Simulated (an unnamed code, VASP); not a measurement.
**Cross-check of SnSb (Stistaite) between VASP and the unnamed code**

Wanted: the spread between two codes on one cell, functional and k mesh. The cell is taken from a series of runs on this material, whose earlier steps may have relaxed, scaled, displaced or heated it; both programs get it as it stands.

Method: plane waves, with VASP 6.6.1 beside it; PBEsol, in the unnamed code.

**1. Set-up**

Symmetry: Fm-3m, No. 225, cubic system. The conventional cell has a = 6.086 Å, b = 6.086 Å, c = 6.086 Å, α = 90.00°, β = 90.00°, γ = 90.00°. Sn has 6 Sb at 3.04 Å nearest. Nearest to Sb lie 6 Sn at 3.04 Å. Farther neighbours are not listed. That group holds within 0.01 Å; judged at 0.001 Å it is R-3m (No. 166).

As a file:

```cif
data_structure
_symmetry_space_group_name_H-M 'Fm-3m'
_symmetry_Int_Tables_number 225
_cell_length_a 6.0856
_cell_length_b 6.0856
_cell_length_c 6.0856
_cell_angle_alpha 90.000
_cell_angle_beta 90.000
_cell_angle_gamma 90.000
_cell_volume 225.38
loop_
_atom_site_label
_atom_site_type_symbol
_atom_site_symmetry_multiplicity
_atom_site_Wyckoff_symbol
_atom_site_fract_x
_atom_site_fract_y
_atom_site_fract_z
_atom_site_occupancy
Sn1 Sn 4 a 0.00000 0.00000 0.00000 1
Sb1 Sb 4 b 0.00000 0.00000 0.50000 1
```

**2. VASP: relaxation of cell and atoms, PBEsol**

The relaxed volume is the usual yardstick between codes: in a stiff, nearly cubic crystal its relative difference is about their pressure difference at one cell divided by the bulk modulus.

Lines of VASP's logs that name or quote its potential files are left out.

Contents of INCAR:

```
SYSTEM = SnSb
PREC = Accurate
ENCUT = 500
EDIFF = 1E-07
NELM = 120
ISMEAR = 1
SIGMA = 0.15
LREAL = .FALSE.
ALGO = Normal
GGA = PS
NBANDS = 15
LORBIT = 11
LWAVE = .FALSE.
LCHARG = .FALSE.
ISIF = 3
IBRION = 2
NSW = 80
EDIFFG = -0.005
LASPH = .TRUE.
GGA_COMPAT = .FALSE.
NELMIN = 4
KPAR = 2
```

Contents of POSCAR:

```
SnSb
1.0
    2.1504940000      1.2415880000      3.5170630000
   -2.1504940000      1.2415880000      3.5170630000
    0.0000000000     -2.4831770000      3.5170630000
Sn Sb
1 1
Direct
    0.0000000000      0.0000000000      0.0000000000
    0.5000000000      0.5000000000      0.5000000000
```

Contents of KPOINTS:

```
Automatic mesh
0
Gamma
12 12 12
0 0 0
```

Potentials, in the order of the species: Sn_d and Sb (PBE family, release 64).

Launch:

```sh
mpirun -np 2 vasp_std
```

Numbers of over 12 decimals in the logs are rounded to 6 here.

The program printed:

```text
[banner, memory and clock lines left out]
running    2 mpi-ranks, on    1 nodes
 distrk:  each k-point on    1 cores,    2 groups
 distr:  one band on    1 cores,    1 groups

 POSCAR found type information on POSCAR SnSb
 POSCAR found :  2 types and       2 ions
|                                                                             |
|               ----> ADVICE to this user running VASP <----                  |
|                                                                             |
|     You enforced a specific xc type in the INCAR file but a different       |
|     [... a line on the potential file left out ...]
|     I HOPE YOU KNOW WHAT YOU ARE DOING!                                     |
|                                                                             |

 LDA part: xc-table for (Slater+PW92), standard interpolation
 POSCAR, INCAR and KPOINTS ok, starting setup
 FFT: planning ... GRIDC
 FFT: planning ... GRID_SOFT
 FFT: planning ... GRID
 WAVECAR not read
 entering main loop
       N       E                     dE             d eps       ncg     rms          rms(c)
DAV:   1     0.112575567027E+03    0.11258E+03   -0.86491E+03  5705   0.139E+03
DAV:   2    -0.229552740577E-01   -0.11260E+03   -0.11009E+03  6342   0.349E+02
DAV:   3    -0.867319407896E+01   -0.86502E+01   -0.85515E+01  7182   0.867E+01
DAV:   4    -0.888480996179E+01   -0.21162E+00   -0.21155E+00  6757   0.149E+01
DAV:   5    -0.889342557356E+01   -0.86156E-02   -0.86155E-02  8207   0.279E+00    0.269E+00
DAV:   6    -0.886556564495E+01    0.27860E-01   -0.53390E-02  7665   0.304E+00    0.155E+00
DAV:   7    -0.886158934093E+01    0.39763E-02   -0.16360E-02  7455   0.150E+00    0.416E-01
DAV:   8    -0.886108976217E+01    0.49958E-03   -0.18829E-03  7356   0.492E-01    0.605E-02
DAV:   9    -0.886110268654E+01   -0.12924E-04   -0.11705E-04  7329   0.963E-02    0.242E-02
DAV:  10    -0.886110427300E+01   -0.15865E-05   -0.12861E-05  7280   0.480E-02    0.450E-03
DAV:  11    -0.886110465405E+01   -0.38104E-06   -0.79371E-07  7953   0.994E-03    0.303E-03
DAV:  12    -0.886110429905E+01    0.35500E-06   -0.80350E-08  4928   0.408E-03    0.820E-04
DAV:  13    -0.886110437418E+01   -0.75136E-07   -0.21472E-08  4319   0.125E-03
   1 F= -.88611044E+01 E0= -.88606928E+01  d E =-.886110E+01
 curvature:   0.00 expect dE= 0.000E+00 dE for cont linesearch  0.000E+00
 trial: gam= 0.00000 g(F)=  0.103E-59 g(S)=  0.273E-04 ort = 0.000E+00 (trialstep = 0.100E+01)
 search vector abs. value=  0.273E-04
 bond charge predicted
       N       E                     dE             d eps       ncg     rms          rms(c)
DAV:   1    -0.886140547414E+01   -0.30118E-03   -0.64223E-03  7126   0.130E+00    0.935E-02
DAV:   2    -0.886117322366E+01    0.23225E-03   -0.40681E-04  7308   0.347E-01    0.422E-02
DAV:   3    -0.886111379532E+01    0.59428E-04   -0.15918E-04  7345   0.200E-01    0.611E-03
DAV:   4    -0.886111123362E+01    0.25617E-05   -0.61902E-06  6510   0.263E-02    0.298E-03
DAV:   5    -0.886110990357E+01    0.13300E-05   -0.44577E-07  8366   0.717E-03    0.956E-04
DAV:   6    -0.886110974737E+01    0.15620E-06   -0.71083E-08  4186   0.429E-03    0.330E-04
DAV:   7    -0.886110975618E+01   -0.88025E-08   -0.10188E-08  3710   0.119E-03
   2 F= -.88611098E+01 E0= -.88606944E+01  d E =-.538199E-05
 trial-energy change:   -0.000005  1 .order   -0.000007   -0.000027    0.000014
 step:   0.6174(harm=  0.6622)  dis= 0.00000  next Energy=    -8.861112 (dE=-0.812E-05)
 bond charge predicted
       N       E                     dE             d eps       ncg     rms          rms(c)
DAV:   1    -0.886115501448E+01   -0.45267E-04   -0.93731E-04  7161   0.496E-01    0.358E-02
DAV:   2    -0.886112031654E+01    0.34698E-04   -0.59656E-05  7210   0.133E-01    0.161E-02
DAV:   3    -0.886111208837E+01    0.82282E-05   -0.23210E-05  7302   0.766E-02    0.235E-03
DAV:   4    -0.886111220755E+01   -0.11918E-06   -0.90570E-07  6328   0.100E-02    0.114E-03
DAV:   5    -0.886111237138E+01   -0.16382E-06   -0.47412E-08  3717   0.274E-03    0.309E-04
DAV:   6    -0.886111242788E+01   -0.56501E-07   -0.25514E-08  3486   0.243E-03
   3 F= -.88611124E+01 E0= -.88606986E+01  d E =-.805369E-05
 curvature:  -0.33 expect dE=-0.364E-06 dE for cont linesearch -0.153E-07
 trial: gam=-0.00049 g(F)=  0.680E-61 g(S)=  0.112E-05 ort = 0.113E-05 (trialstep = 0.923E+00)
 search vector abs. value=  0.112E-05
 reached required accuracy - stopping structural energy minimisation
```

Hardware: 2 MPI ranks of Intel Xeon Platinum 8375C at 2.90GHz (Ice Lake), shared host.

From OUTCAR (step 2):

```text
ion  position               nearest neighbor table
   1  0.000  0.000  0.000-   2 3.04   2 3.04   2 3.04   2 3.04   2 3.04   2 3.04
   2  0.500  0.500  0.500-   1 3.04   1 3.04   1 3.04   1 3.04   1 3.04   1 3.04

  LATTYP: Found a trigonal (rhomboedric) cell.
 ALAT       =     4.3053335935
 COS(alpha) =     0.5010088418

 Subroutine GETGRP returns: Found 12 space group operations
 (whereof 12 operations were pure point group operations)

The static configuration has the point symmetry D_3d.

 Found    189 irreducible k-points:

   k-points           NKPTS =    189   k-points in BZ     NKDIM =    189   number of bands    NBANDS=     15

   dimension x,y,z NGX =    32 NGY =   32 NGZ =   32
   dimension x,y,z NGXF=    64 NGYF=   64 NGZF=   64

   ENCUT  =  500.0 eV  36.75 Ry    6.06 a.u.   7.85  7.85  7.85*2*pi/ulx,y,z

   NELECT =      19.0000    total number of electrons

 k-points in reciprocal lattice and weights: Automatic mesh
   0.00000000  0.00000000  0.00000000       0.001
   0.08333333  0.00000000  0.00000000       0.003
   0.16666667 -0.00000000 -0.00000000       0.003
   0.25000000 -0.00000000 -0.00000000       0.003
   0.33333333  0.00000000 -0.00000000       0.003
   0.41666667  0.00000000 -0.00000000       0.003
   0.50000000 -0.00000000 -0.00000000       0.002
   0.08333333  0.08333333  0.00000000       0.003
   0.16666667  0.08333333  0.00000000       0.007
[...]
-0.41666667  0.50000000  0.41666667       0.003
   0.50000000  0.50000000  0.50000000       0.001

 average (electrostatic) potential at core
       1 -99.3708       2 -84.8835

 E-fermi :   7.4272

 k-point     1 :       0.0000    0.0000    0.0000
  band No.  band energies     occupation
    ...
      6      -4.4811      2.00000
      7       5.1268      2.00000
      8       6.5968      2.00000
      9       6.6138      2.00000
     10       6.6138      2.00000
     11      12.0262      0.00000
     12      12.0262      0.00000
     13      12.0315      0.00000
     14      12.7770      0.00000
     15      12.7960      0.00000

 k-point     2 :       0.0833    0.0000    0.0000
  band No.  band energies     occupation
    ...
      6      -4.4009      2.00000
      7       4.4260      2.00000
      8       6.6087      2.00000
      9       6.6233      2.00000
     10       7.1337      2.01836
     11      11.6044      0.00000
     12      11.6075      0.00000
     13      11.7058      0.00000
     14      12.6479      0.00000
     15      12.9399      0.00000

 k-point     3 :       0.1667   -0.0000   -0.0000
  band No.  band energies     occupation
    ...
      5     -13.9365      2.00000
      6      -4.1615      2.00000
      7       3.2300      2.00000
      8       6.6478      2.00000
      9       6.6613      2.00000
     10       7.7834     -0.00398
     11      10.7700      0.00000
     12      10.7709      0.00000
     13      11.0494      0.00000
     14      12.7035      0.00000
    ...

  Total        0.0027267      0.0027267     -0.0056155      0.0000000      0.0000000      0.0000000
  in kB        0.0774691      0.0774691     -0.1595466      0.0000000      0.0000000      0.0000000
  external PRESSURE =      -0.0015361 kB  Pullay stress =       0.0000000 kB

  energy-cutoff  :      500.00
  volume of cell :       56.39
      direct lattice vectors                 reciprocal lattice vectors
     2.151196979  1.241993865  3.517741494     0.232428738  0.134192790  0.094757781
    -2.151196979  1.241993865  3.517741494    -0.232428738  0.134192790  0.094757781
     0.000000000 -2.483988731  3.517741495     0.000000000 -0.268385580  0.094757743

 POSITION                                       TOTAL-FORCE (eV/Angst)
 -----------------------------------------------------------------------------------
      0.00000      0.00000      0.00000        -0.000000      0.000000      0.000000
      0.00000     -0.00000      5.27661         0.000000     -0.000000     -0.000000
 -----------------------------------------------------------------------------------
    total drift:                               -0.000000     -0.000000     -0.000000

  FREE ENERGIE OF THE ION-ELECTRON SYSTEM (eV)
  ---------------------------------------------------
  free  energy   TOTEN  =        -8.8611124279 eV

  energy  without entropy=       -8.8598708403  energy(sigma->0) =       -8.86069857

 reached required accuracy - stopping structural energy minimisation

 total charge
# of ion       s       p       d       tot
------------------------------------------
    1        1.231   0.976   9.992  12.199
    2        1.186   1.209   0.032   2.426
--------------------------------------------------
tot          2.417   2.185  10.024  14.625

[... 3 further parts left out ...]
```

**3. The unnamed code: relaxation of cell and atoms, PBEsol**

Unnamed-code runs on norm-conserving files, of PseudoDojo where its log says so.

The same cell, functional, mesh and smearing now go to the unnamed code, which takes its cutoff from its data sets.

Contents of input.yaml:

```yaml
crystal:
  lattice:
    - [2.1504939452, 1.2415882581, 3.5170633608]
    - [-2.1504939452, 1.2415882581, 3.5170633608]
    - [0.0, -2.4831765162, 3.5170633608]
  atoms:
    - { symbol: Sn, position: [0.0, 0.0, 0.0] }
    - { symbol: Sb, position: [0.5, 0.5, 0.5] }
kpoints:
  mp_grid: { grid: [12, 12, 12] }
hamiltonian:
  xc: pbesol
  pseudopotentials: { kind: nc, accuracy: standard }
scf:
  occupations: { method: methfessel_paxton, width: 0.15 }
output:
  forces: true
  stress: true
  eigenvalues: true
relax:
  adjacent_minimum: "off"
  f_tol: 0.001
  max_steps: 60
  cell: { stress_tol: 0.01 }
```

Launch:

```sh
dft run input.yaml --threads 4 --pin off --max-ram 7168MiB --backend cpu --events-out ev --progress --plain --runs-dir out
```

The program printed:

```text
Engine: dft, aarch64-unknown-linux-gnu
Pseudopotentials: kind: nc
Pseudopotential: Sn, nc, valence charge 14, recommended cutoff 979.609905 eV (normal), Sn.nc.paw (PseudoDojo's, or run here from an input of PseudoDojo's; its table is named by hamiltonian.pseudopotentials.accuracy)
Pseudopotential: Sb, nc, valence charge 15, recommended cutoff 1088.45545 eV (normal), Sb.nc.paw (PseudoDojo's, or run here from an input of PseudoDojo's; its table is named by hamiltonian.pseudopotentials.accuracy)
Functional definition: PBEsol
  exchange = pbesol_x
  correlation = pbesol_c
Crystal: 2 atoms, lattice volume = 56.344 Å³
Basis set: ecut = 1088.45545 eV, 4627 PW (Γ), exchange–correlation on 96×96×96 points (8 copies of the dense FFT grid, shifted against one another)
Bands: 19, of which v1, the nominal top of the filled ones, is band 15 counted from 1 (14 counted from 0)
Symmetry: 12 space group operations
Space group: R-3m (ITA 166), of the structure as read, at distance tolerance 3.8e-5 Å
k-points: 189 of 1728
Non-local potential: Sn, projectors of the file, l = 0: 2, l = 1: 2, l = 2: 2, l = 3: 2
Non-local potential: Sb, projectors of the file, l = 0: 2, l = 1: 2, l = 2: 2, l = 3: 2
Initial density: superposition of atomic densities (chi_scale 0.1, normalization cell, long waves kept (reshape's long-wave potential 0.00 eV rms))
Initial wavefunctions: pseudopotential atomic-orbital guess
Functional: x = pbesol(κ = 0.804, μ = 0.123457), c = pbesol(β = 0.046)
SCF iter   1: F=—  HF=-4610.259998 eV  |F-HF|=—  |Δ(HF+E_count)|=         —  Δρ=1.40e-2  dr2=9.39e-2  ethr=3.10e-3  ⟨swp⟩=5.3  Hψ=16564  notcnv=0
preconditioner: auto → Kerker (q_TF=auto, 2.442 Å⁻¹)  [metal: Δε(μ)=0.037 eV  Ē_g=17.551 eV  σ=0.150 eV  W_gap=0.20  n_scr=14 (ndim 8)  ℏωp=21.6 eV  f_vac=0.000  D(μ)=1.08/eV (n_scr^D=8)]
SCF iter   2: F=—  HF=-4610.248539 eV  |F-HF|=—  |Δ(HF+E_count)|=   1.15e-2  S|Δr|=    0.00e0  Δρ=8.94e-3  dr2=3.75e-2  ethr=3.24e-4  ⟨swp⟩=1.2  Hψ=5150  notcnv=0
SCF iter   3: F=—  HF=-4610.244557 eV  |F-HF|=—  |Δ(HF+E_count)|=   3.98e-3  S|Δr|=    0.00e0  Δρ=1.61e-3  dr2=8.95e-4  ethr=1.29e-4  ⟨swp⟩=3.0  Hψ=6261  notcnv=0
SCF iter   4: F=—  HF=-4610.244580 eV  |F-HF|=—  |Δ(HF+E_count)|=   2.32e-5  S|Δr|=    0.00e0  Δρ=8.07e-4  dr2=1.61e-4  ethr=3.09e-6  ⟨swp⟩=2.0  Hψ=6317  notcnv=0
SCF iter   5: F=—  HF=-4610.244532 eV  |F-HF|=—  |Δ(HF+E_count)|=   4.85e-5  S|Δr|=    0.00e0  Δρ=1.27e-4  dr2=1.51e-5  ethr=5.56e-7  ⟨swp⟩=2.1  Hψ=4796  notcnv=0
SCF iter   6: F=—  HF=-4610.244496 eV  |F-HF|=—  |Δ(HF+E_count)|=   3.54e-5  S|Δr|=    0.00e0  Δρ=2.49e-5  dr2=5.09e-7  ethr=5.22e-8  ⟨swp⟩=2.0  Hψ=4419  notcnv=0
SCF iter   7: F=-4610.244496 eV  HF=-4610.244496 eV  |F-HF|=2.15e-9  |Δ(HF+E_count)|=   8.97e-8  S|Δr|=    0.00e0  Δρ=4.07e-6  dr2=9.16e-9  ethr=3.45e-10  ⟨swp⟩=7.4  Hψ=17508  notcnv=0
SCF 1 converged in 7 iterations: F = -4610.244496 eV  dr2 = 9.16e-9
relax step   1: F+E_penalty+E_count = -4610.24449644 eV  Δ(F+E_penalty+E_count) = +0.000e0 eV  max|allowed force component| = 6.732e-29 eV/Å  Δτ_max = 0.0000 Å  P = -0.029 GPa  Ω = 56.344 Å³  (7 SCF iters, dr2 threshold 1.00e-7 eV, accepted)
[...]
relax step   2: F+E_penalty+E_count = -4610.24451820 eV  Δ(F+E_penalty+E_count) = -2.175e-5 eV  max|allowed force component| = 6.705e-29 eV/Å  Δτ_max = 0.0000 Å  P = +0.021 GPa  Ω = 56.298 Å³  energy of the carried Pulay correction = +1.777e-5 eV  (4 SCF iters, dr2 threshold 5.47e-9 eV, accepted)
[...]
relax step   3: F+E_penalty+E_count = -4610.24451454 eV  Δ(F+E_penalty+E_count) = +3.651e-6 eV  max|allowed force component| = 1.346e-28 eV/Å  Δτ_max = 0.0000 Å  P = +0.004 GPa  Ω = 56.313 Å³  energy of the carried Pulay correction = +1.195e-5 eV  (3 SCF iters, dr2 threshold 1.70e-9 eV, accepted)
[...]
relax step   4: F+E_penalty+E_count = -4610.24450346 eV  Δ(F+E_penalty+E_count) = +1.109e-5 eV  max|allowed force component| = 1.341e-28 eV/Å  Δτ_max = 0.0000 Å  P = +0.004 GPa  Ω = 56.313 Å³  stress off target by 7.52e-3 GPa  SCF on the basis re-selected at this cell (its energy is not comparable with the rows above)  (5 SCF iters)
basis re-selected at this cell: Δ(F+E_penalty+E_count) = +1.109e-5 eV, ΔP = -0.001 GPa vs the last step (what re-selecting the basis moved, of the pressure what is left beyond the Pulay correction that the steps carried, after the strain that the cell walked since its last selection, with what the two solves' SCF thresholds leave and, on support functions, any second-order correction that the steps lacked; it is no m [...]
SCF converged after 5 iterations
Stability not checked: this state was not tested for a lower state beside it, because cold or Methfessel-Paxton smearing, or corrected tetrahedra, fill the levels in a way that the test cannot read (fill_not_monotonic; see scf.lower_state_search)
Free energy (F): -4610.244503 eV
Harris-Foulkes:  -4610.244503 eV  (|F-HF|=0.00e0)
Internal energy: -4610.243337 eV  (E = F + TS)
E sigma→0 (E₀):  -4610.244212 eV
Entropy (-TS):   -0.001166 eV (-0.583 meV/atom)
Fermi energy:    10.657638 eV
--- Per-component energies (eV) ---
  E_band       = -236.940408
  E_kinetic    = 2725.152593
  E_local      = -2002.469372  (includes V_loc(G=0)·N_el)
  E_nonlocal   = -2361.428259
  E_hartree    = 1060.114742
  E_xc         = -1205.973715
  E_vxc        = -718.424861  (∫ρ·V_xc dr)
  E_ewald      = -2825.639326
  E_smearing   = -0.001166  (= −TS)
  E_closure    = -0.000000  (closes the sum)
  Σ components = -4610.244503   (vs F -4610.244503, Δ=0.00e0)
--- Forces (eV/Å), atoms counted from 1 ---
  atom   1  Sn     0.00000000     0.00000000     0.00000000
  atom   2  Sb    -0.00000000     0.00000000     0.00000000
  max |Σ_I F_I| component: 2.70e-28 eV/Å
--- Stress (GPa, compression-positive) ---
        0.007516      -0.000000      -0.000000
       -0.000000       0.007516       0.000000
       -0.000000       0.000000      -0.003570
  P = ⅓ Tr σ = 0.0038 GPa (0.038 kbar)
--- Band table (eV; the first three rows and the last of 189) ---
  k-point 0: bands = [... 11 lower, 8.3420, 9.8326, 9.8403, 9.8403, 15.2585, 15.2585, 15.2608, 16.0535]
  k-point 1: bands = [... 11 lower, 7.6443, 9.8434, 9.8500, 10.3587, 14.8402, 14.8416, 14.9387, 15.9052]
  k-point 2: bands = [... 11 lower, 6.4504, 9.8824, 9.8884, 11.0081, 14.0071, 14.0076, 14.2820, 15.9542]
  k-point 188: bands = [... 11 lower, 2.4444, 10.4679, 10.4679, 11.5328, 11.5328, 11.8875, 12.2872, 20.0804]
--- Relaxed structure (3 steps of the walk, 3 accepted, 1 SCFs on fresh bases) ---
  F+E_penalty+E_count = -4610.24450346 eV   max|allowed force component| = 1.341e-28 eV/Å   (the final SCF, on the basis selected at the relaxed cell)
  cell:  # Å, volume = 56.3134 Å³
    - [2.150744, 1.241732, 3.514341]
    - [-2.150744, 1.241732, 3.514341]
    - [0, -2.483465, 3.514341]
  atoms:
    - { symbol: Sn, position: [0, 0, 0] }
    - { symbol: Sb, position: [0.5, 0.5, 0.5] }
```

The job ended after 29 s (4 threads of Arm Neoverse V2, shared host; peak memory 0.89 GiB).

In the SCF lines HF is the Harris–Foulkes energy and dr2 the Hartree energy of the density residual, in eV; the loop may stop once dr2 is under the threshold and the program's other checks hold. Hψ counts applications of the Hamiltonian.

**4. Differences**

Known differences besides the potentials themselves: the data sets hold 29 valence electrons in the unnamed code (on norm-conserving files, of PseudoDojo where its log says so) and 19 in VASP; the cutoff is 1088.46 eV in the unnamed code and 500 eV in VASP; the unnamed code adds a Pulay correction to the stress that steers its cell, VASP none. Total energies have different zeros and are not compared.

Compared:

```tsv
quantity	unnamed code	VASP	difference
volume (Å³)	56.31	56.39	-0.14 %
edge a after relaxation, in the typed setting (Å)	4.303	4.306	-0.07 %
```

(Part 1 of 2 ends here.)

[Lines on the potential files, build, host, timing and source positions are cut from VASP's logs without a mark.]

[Logs are printed without paths, hosts, clocks, repeated set-up lines and the standing remarks that a program may print on its own settings, such as how far it seeks lower states.]

[Hosts, paths, dates, database ids (printed as entryN), source tags and the programs' standing remarks are cut or masked in the printed files.]

[VASP runs that did not converge can be left out without a line of their own.]
